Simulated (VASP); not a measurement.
**Sr2MgAl3: Sr into a neighbouring Sr vacancy**

Wanted: the minimum-energy path in Sr2MgAl3 for this move: Sr into a neighbouring Sr vacancy. The start is a cell from a database of measured crystal structures.

Program: VASP 6.6.1. Level of theory: PBEsol; plane waves and PAW (Sr_sv, Al, Mg). Results are calculated unless marked as measured.

## (1) The host crystal

Symmetry: P6_3/mmc, No. 194, hexagonal system. Conventional cell: a = 6.370 Å, b = 6.370 Å, c = 10.140 Å, α = 90.00°, β = 90.00°, γ = 120.00°. Sr has 9 Al at 3.64 to 3.72 Å and 3 Mg at 3.73 Å and 4 Sr at 3.86 to 3.87 Å nearest. Al has 2 Mg at 3.13 Å and 4 Al at 3.18 to 3.19 Å and 6 Sr at 3.64 to 3.72 Å nearest. Nearest to Mg lie 6 Al at 3.13 Å and 6 Sr at 3.73 Å. Farther neighbours are not listed.

Coordinates:

```cif
data_structure
_symmetry_space_group_name_H-M 'P6_3/mmc'
_symmetry_Int_Tables_number 194
_cell_length_a 6.3699
_cell_length_b 6.3699
_cell_length_c 10.1400
_cell_angle_alpha 90.000
_cell_angle_beta 90.000
_cell_angle_gamma 120.000
_cell_volume 356.31
loop_
_atom_site_label
_atom_site_type_symbol
_atom_site_symmetry_multiplicity
_atom_site_Wyckoff_symbol
_atom_site_fract_x
_atom_site_fract_y
_atom_site_fract_z
_atom_site_occupancy
Sr1 Sr 4 f 0.66667 0.33333 0.94038 1
Al1 Al 6 h 0.66720 0.83360 0.75000 1
Mg1 Mg 2 a 0.00000 0.00000 0.50000 1
```

## (2) Relax the host

First cell and atoms are relaxed at a raised cutoff, so that later runs start from this functional's own cell.

INCAR reads:

```
SYSTEM = Sr2MgAl3
PREC = Normal
ENCUT = 350
EDIFF = 1E-05
NELM = 120
ISMEAR = 1
SIGMA = 0.15
LREAL = Auto
ALGO = Fast
GGA = PS
NBANDS = 43
LORBIT = 11
LWAVE = .FALSE.
LCHARG = .FALSE.
NCORE = 3
LASPH = .TRUE.
IBRION = 2
NSW = 40
ISIF = 3
EDIFFG = -0.03
POTIM = 0.4
```

POSCAR reads:

```
Sr2MgAl3
1.0
    6.3699000000      0.0000000000      0.0000000000
   -3.1849500000      5.5164952196      0.0000000000
    0.0000000000      0.0000000000     10.1400000000
Sr Al Mg
4 6 2
Direct
    0.6666666667      0.3333333333      0.9403800000
    0.3333333333      0.6666666667      0.4403800000
    0.6666666667      0.3333333333      0.5596200000
    0.3333333333      0.6666666667      0.0596200000
    0.6672000000      0.8336000000      0.7500000000
    0.8336000000      0.1664000000      0.2500000000
    0.1664000000      0.3328000000      0.7500000000
    0.3328000000      0.1664000000      0.2500000000
    0.1664000000      0.8336000000      0.7500000000
    0.8336000000      0.6672000000      0.2500000000
    0.0000000000      0.0000000000      0.5000000000
    0.0000000000      0.0000000000      0.0000000000
```

KPOINTS reads:

```
Automatic mesh
0
Gamma
3 3 2
0 0 0
```

PAW data sets: Sr_sv, Al and Mg (PBE family, release 64).

Launch:

```bash
$ mpirun -np 3 vasp_std
```

Log:

```text
[banner, memory and clock lines left out]
running    3 mpi-ranks, on    1 nodes
 distrk:  each k-point on    3 cores,    1 groups
 distr:  one band on    3 cores,    1 groups

 POSCAR found type information on POSCAR SrAlMg
 POSCAR found :  3 types and      12 ions
|                                                                             |
|               ----> ADVICE to this user running VASP <----                  |
|                                                                             |
|     You enforced a specific xc type in the INCAR file but a different       |
|     [... a line on the potential file left out ...]
|     I HOPE YOU KNOW WHAT YOU ARE DOING!                                     |
|                                                                             |

 LDA part: xc-table for (Slater+PW92), standard interpolation
 POSCAR, INCAR and KPOINTS ok, starting setup
 FFT: planning ... GRIDC
 FFT: planning ... GRID_SOFT
 FFT: planning ... GRID
 WAVECAR not read
 entering main loop
       N       E                     dE             d eps       ncg     rms          rms(c)
DAV:   1     0.248904735710E+03    0.24890E+03   -0.20657E+04   524   0.873E+02
DAV:   2    -0.111527530412E+02   -0.26006E+03   -0.25231E+03   606   0.214E+02
DAV:   3    -0.343303336174E+02   -0.23178E+02   -0.22710E+02   752   0.468E+01
DAV:   4    -0.359190929655E+02   -0.15888E+01   -0.15811E+01   768   0.117E+01
DAV:   5    -0.359716504007E+02   -0.52557E-01   -0.52552E-01   687   0.205E+00    0.291E+01
RMM:   6    -0.357871365309E+02    0.18451E+00   -0.17923E-01   528   0.170E+00    0.169E+01
RMM:   7    -0.357064430355E+02    0.80693E-01   -0.28842E-01   565   0.242E+00    0.699E-01
RMM:   8    -0.357040112613E+02    0.24318E-02   -0.60621E-02   602   0.807E-01    0.288E-01
RMM:   9    -0.357064219311E+02   -0.24107E-02   -0.24919E-02   785   0.363E-01    0.227E-01
RMM:  10    -0.357069171027E+02   -0.49517E-03   -0.55487E-03   796   0.163E-01    0.179E-01
RMM:  11    -0.357069654920E+02   -0.48389E-04   -0.20324E-03   678   0.135E-01    0.798E-02
RMM:  12    -0.357070751398E+02   -0.10965E-03   -0.12356E-03   724   0.747E-02    0.243E-02
RMM:  13    -0.357071195447E+02   -0.44405E-04   -0.45104E-04   630   0.436E-02    0.285E-02
RMM:  14    -0.357071384743E+02   -0.18930E-04   -0.19251E-04   591   0.323E-02    0.157E-02
RMM:  15    -0.357071476906E+02   -0.92163E-05   -0.92850E-05   485   0.225E-02
   1 F= -.35707148E+02 E0= -.35711435E+02  d E =-.357071E+02
 curvature:   0.00 expect dE= 0.000E+00 dE for cont linesearch  0.000E+00
 trial: gam= 0.00000 g(F)=  0.150E-01 g(S)=  0.165E+01 ort = 0.000E+00 (trialstep = 0.100E+01)
 search vector abs. value=  0.166E+01
 bond charge predicted
       N       E                     dE             d eps       ncg     rms          rms(c)
DAV:   1    -0.409452968338E+02   -0.52382E+01   -0.10956E+02   562   0.449E+01    0.218E+01
RMM:   2    -0.378304803531E+02    0.31148E+01   -0.83527E+00   608   0.124E+01    0.627E+00
RMM:   3    -0.369260149892E+02    0.90447E+00   -0.23163E+00   608   0.643E+00    0.349E+00
RMM:   4    -0.368483392284E+02    0.77676E-01   -0.13774E+00   657   0.337E+00    0.193E+00
RMM:   5    -0.369053522918E+02   -0.57013E-01   -0.31325E-01   682   0.140E+00    0.109E+00
RMM:   6    -0.369325753131E+02   -0.27223E-01   -0.13642E-01   714   0.906E-01    0.511E-01
RMM:   7    -0.369368915012E+02   -0.43162E-02   -0.36785E-02   744   0.531E-01    0.273E-01
RMM:   8    -0.369379932481E+02   -0.11017E-02   -0.10069E-02   804   0.256E-01    0.271E-01
RMM:   9    -0.369383317002E+02   -0.33845E-03   -0.41195E-03   716   0.156E-01    0.303E-01
RMM:  10    -0.369420501970E+02   -0.37185E-02   -0.94283E-03   773   0.319E-01    0.747E-01
RMM:  11    -0.369401928600E+02    0.18573E-02   -0.31737E-02   836   0.763E-01    0.108E+00
RMM:  12    -0.369381580982E+02    0.20348E-02   -0.49325E-03   605   0.367E-01    0.146E-01
RMM:  13    -0.369382064282E+02   -0.48330E-04   -0.46362E-04   681   0.767E-02    0.164E-01
RMM:  14    -0.369382199199E+02   -0.13492E-04   -0.16559E-04   602   0.416E-02    0.873E-02
RMM:  15    -0.369382264471E+02   -0.65272E-05   -0.73003E-05   505   0.252E-02
   2 F= -.36938226E+02 E0= -.36941232E+02  d E =-.123108E+01
[... from here on, the cycles between the ionic steps are left out ...]
   3 F= -.37135047E+02 E0= -.37136678E+02  d E =-.142790E+01
   4 F= -.37137813E+02 E0= -.37139311E+02  d E =-.143067E+01
   5 F= -.37137507E+02 E0= -.37139059E+02  d E =-.143036E+01
   6 F= -.37170859E+02 E0= -.37170959E+02  d E =-.333518E-01
   7 F= -.37229372E+02 E0= -.37224856E+02  d E =-.918651E-01
   8 F= -.37233646E+02 E0= -.37227840E+02  d E =-.961389E-01
   9 F= -.37240838E+02 E0= -.37236328E+02  d E =-.719156E-02
  10 F= -.37241679E+02 E0= -.37238540E+02  d E =-.803251E-02
  11 F= -.37242068E+02 E0= -.37238473E+02  d E =-.842168E-02
  12 F= -.37242070E+02 E0= -.37238421E+02  d E =-.842332E-02
 curvature:  -1.83 expect dE=-0.123E-02 dE for cont linesearch -0.170E-06
 trial: gam= 0.08553 g(F)=  0.263E-03 g(S)=  0.408E-03 ort = 0.235E-04 (trialstep = 0.224E+01)
 search vector abs. value=  0.718E-03
 bond charge predicted
       N       E                     dE             d eps       ncg     rms          rms(c)
DAV:   1    -0.372462135605E+02   -0.41443E-02   -0.17140E-01   554   0.181E+00    0.482E-01
RMM:   2    -0.372435158466E+02    0.26977E-02   -0.12094E-02   595   0.493E-01    0.210E-01
RMM:   3    -0.372425040313E+02    0.10118E-02   -0.41308E-03   601   0.277E-01    0.186E-01
RMM:   4    -0.372425408144E+02   -0.36783E-04   -0.52751E-04   701   0.800E-02    0.145E-01
RMM:   5    -0.372425567343E+02   -0.15920E-04   -0.21812E-04   607   0.398E-02    0.430E-02
RMM:   6    -0.372425748121E+02   -0.18078E-04   -0.21723E-04   574   0.403E-02    0.221E-02
RMM:   7    -0.372425791128E+02   -0.43007E-05   -0.26620E-05   422   0.171E-02
  13 F= -.37242579E+02 E0= -.37238999E+02  d E =-.509553E-03
 trial-energy change:   -0.000510  1 .order   -0.000631   -0.001509    0.000247
 step:   1.7730(harm=  1.9268)  dis= 0.00202  next Energy=   -37.242606 (dE=-0.537E-03)
 reached required accuracy - stopping structural energy minimisation
```

Wall time 61 s (3 MPI ranks of Intel Xeon 6975P-C (Granite Rapids), shared host); peak memory 0.42 GiB; 2.8 min of CPU time.

The logs omit lines about the potential files and the build; timing stands in the text.

OUTCAR, selected parts (step 2):

```text
ion  position               nearest neighbor table
   1  0.667  0.333  0.940-   6 3.64   8 3.64  10 3.64   7 3.72   5 3.72   9 3.72   9 3.72   7 3.72
                             5 3.72  12 3.73  12 3.73  12 3.73   3 3.86   4 3.87   4 3.87   4 3.87
   2  0.333  0.667  0.440-   9 3.64   5 3.64   7 3.64  10 3.72   8 3.72   6 3.72   6 3.72  10 3.72
                             8 3.72  11 3.73  11 3.73  11 3.73   4 3.86   3 3.87   3 3.87   3 3.87
   3  0.667  0.333  0.560-   6 3.64   8 3.64  10 3.64   7 3.72   5 3.72   9 3.72   9 3.72   7 3.72
                             5 3.72  11 3.73  11 3.73  11 3.73   1 3.86   2 3.87   2 3.87   2 3.87
   4  0.333  0.667  0.060-   9 3.64   5 3.64   7 3.64  10 3.72   8 3.72   6 3.72   6 3.72  10 3.72
                             8 3.72  12 3.73  12 3.73  12 3.73   2 3.86   1 3.87   1 3.87   1 3.87
   5  0.667  0.834  0.750-  11 3.13  12 3.13   9 3.18   7 3.18   9 3.19   7 3.19   2 3.64   4 3.64
                             3 3.72   1 3.72   1 3.72   3 3.72
   6  0.834  0.166  0.250-  11 3.13  12 3.13   8 3.18  10 3.18   8 3.19  10 3.19   3 3.64   1 3.64
                             4 3.72   2 3.72   2 3.72   4 3.72
   7  0.166  0.333  0.750-  11 3.13  12 3.13   5 3.18   9 3.18   5 3.19   9 3.19   2 3.64   4 3.64
                             3 3.72   1 3.72   3 3.72   1 3.72
   8  0.333  0.166  0.250-  11 3.13  12 3.13   6 3.18  10 3.18   6 3.19  10 3.19   1 3.64   3 3.64
                             2 3.72   4 3.72   2 3.72   4 3.72
   9  0.166  0.834  0.750-  11 3.13  12 3.13   5 3.18   7 3.18   5 3.19   7 3.19   4 3.64   2 3.64
                             1 3.72   3 3.72   3 3.72   1 3.72
  10  0.834  0.667  0.250-  11 3.13  12 3.13   6 3.18   8 3.18   6 3.19   8 3.19   1 3.64   3 3.64
                             2 3.72   4 3.72   4 3.72   2 3.72
  11  0.000  0.000  0.500-   5 3.13   8 3.13   6 3.13   9 3.13   7 3.13  10 3.13   2 3.73   3 3.73
                             3 3.73   2 3.73   3 3.73   2 3.73
  12  0.000  0.000  0.000-   5 3.13   8 3.13   6 3.13   9 3.13   7 3.13  10 3.13   1 3.73   4 3.73
                             1 3.73   4 3.73   1 3.73   4 3.73

  LATTYP: Found a hexagonal cell.
 ALAT       =     6.3699000000
 C/A-ratio  =     1.5918617247

 Subroutine GETGRP returns: Found 24 space group operations
 (whereof 12 operations were pure point group operations)

The static configuration has the point symmetry D_3d.
 The point group associated with its full space group is D_6h.

 Found      6 irreducible k-points:

   k-points           NKPTS =      6   k-points in BZ     NKDIM =      6   number of bands    NBANDS=     43

   dimension x,y,z NGX =    30 NGY =   30 NGZ =   48
   dimension x,y,z NGXF=    60 NGYF=   60 NGZF=   96

   ENCUT  =  350.0 eV  25.72 Ry    5.07 a.u.   9.72  9.72 15.47*2*pi/ulx,y,z

   NELECT =      62.0000    total number of electrons

 k-points in reciprocal lattice and weights: Automatic mesh
   0.00000000  0.00000000  0.00000000       0.056
   0.33333333 -0.00000000  0.00000000       0.333
   0.33333333  0.33333333  0.00000000       0.111
   0.00000000  0.00000000  0.50000000       0.056
   0.33333333 -0.00000000  0.50000000       0.333
   0.33333333  0.33333333  0.50000000       0.111

 average (electrostatic) potential at core
       1 -36.6252       2 -36.6252       3 -36.6252       4 -36.6252       5 -75.6925
       6 -75.6925       7 -75.6925       8 -75.6925       9 -75.6925      10 -75.6925
      11 -36.7983      12 -36.7983

 E-fermi :   4.1972

 k-point     1 :       0.0000    0.0000    0.0000
  band No.  band energies     occupation
    ...
     28       2.7268      2.00000
     29       3.0669      2.00000
     30       3.0669      2.00000
     31       3.4234      2.00000
     32       3.4234      2.00000
     33       4.3625     -0.06548
     34       4.9532     -0.00000
     35       4.9532     -0.00000
     36       5.2671     -0.00000
     37       5.8687     -0.00000
    ...

 k-point     2 :       0.3333   -0.0000    0.0000
  band No.  band energies     occupation
    ...
     28       3.7731      2.00047
     29       3.8839      2.01187
     30       3.9581      2.04667
     31       4.1121      1.80950
     32       4.1961      1.01290
     33       4.6590     -0.00012
     34       4.7986     -0.00000
     35       5.1535     -0.00000
     36       5.8404     -0.00000
     37       5.9603     -0.00000
    ...

 k-point     3 :       0.3333    0.3333    0.0000
  band No.  band energies     occupation
    ...
     26       3.5172      2.00000
     27       3.6052      2.00000
     28       3.6514      2.00000
     29       3.6514      2.00000
     30       3.6901      2.00002
     31       4.2542      0.40517
     32       4.2542      0.40517
     33       4.9200     -0.00000
     34       5.0905     -0.00000
     35       5.0905     -0.00000
    ...

  Total        0.1086208      0.1086208      0.1850060      0.0000000     -0.0000000      0.0000000
  in kB        0.5991609      0.5991609      1.0205083      0.0000000     -0.0000000      0.0000000
  external PRESSURE =       0.7396100 kB  Pullay stress =       0.0000000 kB

  energy-cutoff  :      350.00
  volume of cell :      290.46
      direct lattice vectors                 reciprocal lattice vectors
     5.954264055 -0.000000000  0.000000000     0.167946868  0.096964170 -0.000000000
    -2.977132027  5.156543932 -0.000000000     0.000000000  0.193928339 -0.000000000
     0.000000000  0.000000000  9.460042631    -0.000000000 -0.000000000  0.105707769

 POSITION                                       TOTAL-FORCE (eV/Angst)
 -----------------------------------------------------------------------------------
      2.97713      1.71885      8.80714        -0.000000      0.000000     -0.005523
     -0.00000      3.43770      4.07712        -0.000000      0.000000     -0.005523
      2.97713      1.71885      5.38292        -0.000000      0.000000      0.005523
     -0.00000      3.43770      0.65290        -0.000000      0.000000      0.005523
      1.42685      4.26149      7.09503         0.017518      0.010114     -0.000000
      4.40398      0.89506      2.36501         0.017518     -0.010114     -0.000000
      0.00000      1.79011      7.09503        -0.000000     -0.020229     -0.000000
      1.55028      0.89506      2.36501        -0.017518     -0.010114     -0.000000
     -1.42685      4.26149      7.09503        -0.017518      0.010114     -0.000000
      2.97713      3.36643      2.36501        -0.000000      0.020229     -0.000000
     -2.97713      5.15654      4.73002        -0.000000      0.000000     -0.000000
     -2.97713      5.15654      9.46004        -0.000000      0.000000     -0.000000
 -----------------------------------------------------------------------------------
    total drift:                               -0.000000      0.000000     -0.000000

  FREE ENERGIE OF THE ION-ELECTRON SYSTEM (eV)
  ---------------------------------------------------
  free  energy   TOTEN  =       -37.2425791128 eV

  energy  without entropy=      -37.2318375023  energy(sigma->0) =      -37.23899858

 reached required accuracy - stopping structural energy minimisation

 total charge
# of ion       s       p       d       tot
------------------------------------------
    1        2.030   5.724   0.291   8.045
    2        2.030   5.724   0.291   8.045
    3        2.030   5.724   0.291   8.045
    4        2.030   5.724   0.291   8.045
    5        0.432   0.341   0.000   0.773
    6        0.432   0.341   0.000   0.773
    7        0.432   0.341   0.000   0.773
    8        0.432   0.341   0.000   0.773
    9        0.432   0.341   0.000   0.773
   10        0.432   0.341   0.000   0.773
   11        0.195   0.160   0.014   0.369
   12        0.195   0.160   0.014   0.369
--------------------------------------------------
tot         11.103  25.261   1.193  37.558

[... 3 further parts left out ...]
```

CONTCAR:

```
Sr2MgAl3
   1.00000000000000
     5.9542640549319401   -0.0000000000000000    0.0000000000000000
    -2.9771320274659701    5.1565439324385904   -0.0000000000000000
     0.0000000000000000    0.0000000000000000    9.4600426308668553
  Sr              Al              Mg
     4     6     2
Direct
     0.6666666667000030    0.3333333332999970    0.9309833268619168
     0.3333333332999970    0.6666666667000030    0.4309833268619166
     0.6666666667000030    0.3333333332999970    0.5690166731380832
     0.3333333332999970    0.6666666667000030    0.0690166731380834
     0.6528469345479972    0.8264234672739947    0.7500000000000000
     0.8264234672739956    0.1735765327260053    0.2500000000000000
     0.1735765327260052    0.3471530654520034    0.7500000000000000
     0.3471530654520026    0.1735765327260052    0.2500000000000000
     0.1735765327260045    0.8264234672739947    0.7500000000000000
     0.8264234672739947    0.6528469345479969    0.2500000000000000
     0.0000000000000000    1.0000000000000000    0.5000000000000000
     0.0000000000000000    1.0000000000000000    1.0000000000000000
```

The k-mesh is coarse for a metal. The PAW data sets were made with PBE, which is usual practice but a small mismatch for other functionals. After so large a change of volume the plane waves of the start cell no longer fit, so the final stress carries a basis-set error. The run keeps the 24 symmetry operations of its start, so it cannot find a distortion of lower symmetry.

The steps of the relaxation:

```csv
step,energy less that of the first step (eV),largest force (eV/Å),pressure (GPa),volume (Å³)
1,0.0000,0.2368,-5.87,356.31
2,-1.2311,0.2580,-2.73,313.30
3,-1.4279,0.2796,-0.31,294.16
4,-1.4307,0.2956,0.12,291.39
5,-1.4304,0.2877,-0.05,292.61
6,-1.4637,0.2637,-0.08,292.21
7,-1.5222,0.1434,0.02,291.02
8,-1.5265,0.0907,0.08,290.56
9,-1.5337,0.0460,-0.05,291.28
10,-1.5345,0.0330,-0.14,291.92
11,-1.5349,0.0314,-0.11,291.71
12,-1.5349,0.0312,-0.11,291.68
13,-1.5354,0.0202,0.07,290.46
```

```csv
"conventional cell, symmetrised",before,after,change
a (Å),6.370,5.954,-6.5 %
b (Å),6.370,5.954,-6.5 %
c (Å),10.140,9.460,-6.7 %
volume (Å³/atom),29.69,24.20,-18.5 %
```

The atoms that moved most (Å, as changes of fractional coordinates times the final cell):

```csv
atom,dx,dy,dz,length
Sr4,0.000,0.000,0.089,0.089
Sr1,0.000,0.000,-0.089,0.089
Sr2,0.000,0.000,-0.089,0.089
Sr3,0.000,0.000,0.089,0.089
Al7,0.000,0.074,0.000,0.074
Al10,0.000,-0.074,0.000,0.074
Al8,0.064,0.037,0.000,0.074
Al5,-0.064,-0.037,0.000,0.074
```

The relaxed structure:

```xyz
12
Lattice="5.9543 0.0000 0.0000 -2.9771 5.1565 0.0000 0.0000 0.0000 9.4600" Properties=species:S:1:pos:R:3 pbc="T T T"
Sr    2.9771    1.7188    8.8071
Sr    0.0000    3.4377    4.0771
Sr    2.9771    1.7188    5.3829
Sr    0.0000    3.4377    0.6529
Al    1.4269    4.2615    7.0950
Al    4.4040    0.8951    2.3650
Al    0.0000    1.7901    7.0950
Al    1.5503    0.8951    2.3650
Al   -1.4269    4.2615    7.0950
Al    2.9771    3.3664    2.3650
Mg    0.0000    0.0000    4.7300
Mg    0.0000    0.0000    0.0000
```

This step gave:

```
electronic cycles       : 117
electrons               : 62
free energy (TOTEN)     : -37.24 eV
energy at zero smearing : -37.24 eV
Fermi energy            : 4.197 eV
metallic                : yes
```

The run ended after 13 ionic steps, 1.535 eV below its first step, once forces and stress met EDIFFG = -0.03.

An edge changed by 7 % against the database cell. In a metal the coarse mesh may share the blame.

(Part 1 of 5 ends here.)

[Lines on the potential files, build, host, timing and source positions are cut from VASP's logs without a mark.]

[Logs are printed without paths, hosts, clocks, repeated set-up lines and the standing remarks that a program may print on its own settings, such as how far it seeks lower states.]

[Hosts, paths, dates, database ids (printed as entryN), source tags and the programs' standing remarks are cut or masked in the printed files.]

[Runs that stopped without an error message from VASP are left out.]
